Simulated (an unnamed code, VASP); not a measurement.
# LaAs in two plane-wave programs, part 2 of 2

Wanted: the spread between two codes on one cell, functional and k mesh.

VASP 6.6.1 and the unnamed code.

So far. Step 2 (unnamed code: single point, PBEsol): The run ends at a pressure of -1.29 GPa. Step 3 (VASP: single point, PBEsol): The run ends at a pressure of -1.28 GPa.

## (5) VASP: band structure, PBEsol (continued)

Level of this step: PBEsol; plane waves and PAW (La, As) (VASP).

Numbers of over 12 decimals in the logs are rounded to 6 here.

Parts of OUTCAR (step 5):

```text
  Total       -0.4163160     -0.2436294     -0.4757893     -0.0690125     -0.0556015     -0.0395473
  in kB      -11.4645364     -6.7090830    -13.1023150     -1.9004714     -1.5311565     -1.0890574
  external PRESSURE =     -10.4253115 kB  Pullay stress =       0.0000000 kB

 POSITION                                       TOTAL-FORCE (eV/Angst)
 -----------------------------------------------------------------------------------
      3.10677      3.11225      3.05195        -0.214626     -0.326683     -0.167768
      6.10638      6.07855      6.06681         0.214626      0.326683      0.167768
 -----------------------------------------------------------------------------------
    total drift:                                0.000008      0.000033     -0.000028

  FREE ENERGIE OF THE ION-ELECTRON SYSTEM (eV)
  ---------------------------------------------------
  free  energy   TOTEN  =       -13.4998192510 eV

  energy  without entropy=      -13.4991756806  energy(sigma->0) =      -13.49949747

[... 1 part as in an earlier step ...]

[... 2 further parts left out ...]
[key lines of the parts left out:]
E-fermi :   5.9606
```

The run ends at a pressure of -1.04 GPa, with forces up to 0.43 eV/Å.

## (6) the unnamed code: band structure, PBEsol

The same cell, functional, mesh and smearing now go to the unnamed code, which takes its cutoff from its data sets.

The cell comes out of the VASP series on this material, whose earlier steps may have relaxed, scaled or displaced it; both programs get it as it stands.

input.yaml reads:

```yaml
crystal:
  lattice:
    - [0.0, 3.0755, 3.0755]
    - [3.0755, 0.0, 3.0755]
    - [3.0755, 3.0755, 0.0]
  atoms:
    - { symbol: La, position: [0.497062, 0.495281, 0.514887] }
    - { symbol: As, position: [-0.018211, -0.009162, -0.005345] }
hamiltonian:
  xc: pbesol
  pseudopotentials: { kind: paw }
kpoints:
  mp_grid: { grid: [11, 11, 11] }
  band_path:
    path:
      - [0.0, 0.0, 0.0]
      - [0.16667, 0.0, 0.16667]
      - [0.33333, 0.0, 0.33333]
      - [0.5, 0.0, 0.5]
      - [0.5, 0.08333, 0.58333]
      - [0.5, 0.18333, 0.68333]
      - [0.5, 0.25, 0.75]
      - [0.45, 0.3, 0.75]
      - [0.40833, 0.34167, 0.75]
      - [0.35, 0.35, 0.7]
      - [0.225, 0.225, 0.45]
      - [0.075, 0.075, 0.15]
      - [0.03333, 0.03333, 0.03333]
      - [0.23333, 0.23333, 0.23333]
      - [0.4, 0.4, 0.4]
      - [0.51667, 0.46667, 0.51667]
      - [0.55833, 0.38333, 0.55833]
      - [0.60833, 0.28333, 0.60833]
      - [0.60833, 0.25, 0.64167]
      - [0.55833, 0.25, 0.69167]
      - [0.51667, 0.25, 0.73333]
      - [0.5, 0.3, 0.7]
      - [0.5, 0.38333, 0.61667]
      - [0.5, 0.48333, 0.51667]
      - [0.475, 0.475, 0.55]
      - [0.425, 0.425, 0.65]
      - [0.38333, 0.38333, 0.73333]
      - [0.59167, 0.18333, 0.59167]
      - [0.55, 0.1, 0.55]
      - [0.5, 0.0, 0.5]
    npoints: 1
scf:
  occupations: { method: fermi_dirac, width: 0.05 }
  n_extra_bands: 7
output:
  forces: true
  stress: true
  eigenvalues: true
  write_density: true
  write_potential: true
  elf: true
  volumetric_format: npy
```

Command:

```sh
$ dft run input.yaml --threads 2 --pin off --max-ram 4608MiB --backend cpu --events-out ev --progress --plain --runs-dir out
```

The log of the run:

```text
[...]
Crystal: 2 atoms, lattice volume = 58.180 Å³
Basis set: ecut = 420 eV, 1139 PW (Γ), exchange–correlation on 60×60×60 points (8 copies of the dense FFT grid, shifted against one another)
Bands: 20, of which v1, the nominal top of the filled ones, is band 13 counted from 1 (12 counted from 0)
Symmetry: 1 space group operations
[...]
k-points: 666 of 1331 (time reversal used)
[...]
k-point 0: bands = [... 9 lower, -0.0494, 9.8352, 9.8603, 9.8703, 11.4603, 11.4926, 11.5509, 12.1780, ... 3 higher]
  k-point 1: bands = [... 9 lower, 0.0529, 9.3576, 9.6306, 9.7043, 11.4454, 11.5588, 11.6188, 12.2953, ... 3 higher]
  k-point 2: bands = [... 9 lower, 0.3266, 8.5387, 9.1458, 9.2031, 11.4451, 11.8028, 11.8334, 12.4652, ... 3 higher]
  k-point 665: bands = [... 9 lower, 1.2102, 6.7731, 8.1779, 8.2401, 12.0344, 12.2943, 12.3155, 12.5525, ... 3 higher]
[key lines of the parts left out:]
SCF converged after 6 iterations
Free energy (F): -10977.337981 eV
Fermi energy:    9.920601 eV
P = ⅓ Tr σ = -1.0389 GPa (-10.389 kbar)
```

It took 28 s on 2 threads of Intel Xeon Platinum 8488C (Sapphire Rapids), shared host; peak memory 1 GiB.

## (7) Differences

Compared:

| quantity | unnamed code | VASP | difference |
| --- | --- | --- | --- |
| pressure (GPa) | -1.04 | -1.04 | 0.00 |
| gap over the path points (eV) | 0.086 | 0.069 | +0.017 |

Forces (eV/Å; atoms numbered as in POSCAR):

| atom | unnamed code x, y, z | VASP x, y, z |
| --- | --- | --- |
| La1 | -0.212, -0.323, -0.166 | -0.215, -0.327, -0.168 |
| As2 | 0.212, 0.323, 0.166 | 0.215, 0.327, 0.168 |

Levels at points of the path, from each program's valence-band top (eV; 4 filled, then empty):

| k (reciprocal lattice) | unnamed code | VASP |
| --- | --- | --- |
| 0.000 0.000 0.000 | -9.92 -0.04 -0.01 0.00 1.59 1.62 1.68 | -9.92 -0.04 -0.01 0.00 1.56 1.60 1.66 |
| 0.167 0.000 0.167 | -9.56 -1.65 -0.30 -0.28 0.94 2.23 2.25 | -9.56 -1.66 -0.31 -0.29 0.92 2.27 2.29 |
| 0.333 0.000 0.333 | -9.37 -1.98 -0.46 -0.33 0.23 2.54 2.59 | -9.37 -2.00 -0.47 -0.34 0.21 2.63 2.69 |
| 0.500 0.000 0.500 | -9.54 -1.14 -0.52 -0.23 0.09 2.55 2.58 | -9.54 -1.17 -0.54 -0.24 0.07 2.67 2.69 |
| 0.500 0.083 0.583 | -9.46 -1.16 -0.87 -0.61 0.53 2.53 2.58 | -9.46 -1.19 -0.89 -0.63 0.52 2.63 2.69 |
| 0.500 0.183 0.683 | -9.25 -1.58 -1.20 -1.09 1.46 2.33 2.59 | -9.26 -1.60 -1.23 -1.11 1.47 2.41 2.71 |
| 0.500 0.250 0.750 | -9.19 -1.80 -1.20 -1.17 1.99 2.00 2.61 | -9.19 -1.81 -1.22 -1.20 2.03 2.04 2.72 |
| 0.450 0.300 0.750 | -9.20 -1.80 -1.22 -1.11 1.62 2.27 2.59 | -9.20 -1.82 -1.25 -1.14 1.63 2.35 2.70 |
| 0.408 0.342 0.750 | -9.21 -1.81 -1.23 -1.04 1.33 2.42 2.55 | -9.21 -1.83 -1.25 -1.06 1.33 2.51 2.65 |
| 0.350 0.350 0.700 | -9.11 -2.10 -1.24 -1.21 1.58 2.44 2.47 | -9.12 -2.12 -1.26 -1.23 1.59 2.54 2.57 |

The forces differ by 2.8 meV/Å r.m.s., which is 1.1 % of the r.m.s. force of 0.25 eV/Å (both taken over all components). Among the levels compared (up to four filled and three empty ones at each point), filled levels agree within 29 meV and empty ones within 112 meV. The unnamed code's pressure holds a Pulay correction of 0.01 GPa; VASP's holds none.

## (8) Further runs

An all-electron run, which needs no data sets, serves as referee.

| run | difference in gap over the path points (eV) |
| --- | --- |
| as above | 0.017 |
| unnamed code's all-electron LAPW method | 0.016 |

## (9) Summary of results

| Quantity | Value |
| --- | --- |
| difference in pressure (single point, PBEsol) | -0.013 GPa |
| difference in gap over the path points (band structure, PBEsol) | 0.017 eV |

In words: The difference in gap over the path points is 0.017 eV (band structure, PBEsol), within the 0.08 eV picked in this series as the mark of a large difference. For band structure, PBEsol: no further run halves the difference in gap over the path points; only the unnamed code's side was varied. The all-electron run, which needs no data set, lies 0.016 eV from VASP and 0.0013 eV from the unnamed code's PAW result, so it sides with the unnamed code. How closely two codes agree says nothing of how well the functional describes the real material.

[Lines on the potential files, build, host, timing and source positions are cut from VASP's logs without a mark.]

[Logs are printed without paths, hosts, clocks, repeated set-up lines and the standing remarks that a program may print on its own settings, such as how far it seeks lower states.]

[Hosts, paths, dates, database ids (printed as entryN), source tags and the programs' standing remarks are cut or masked in the printed files.]
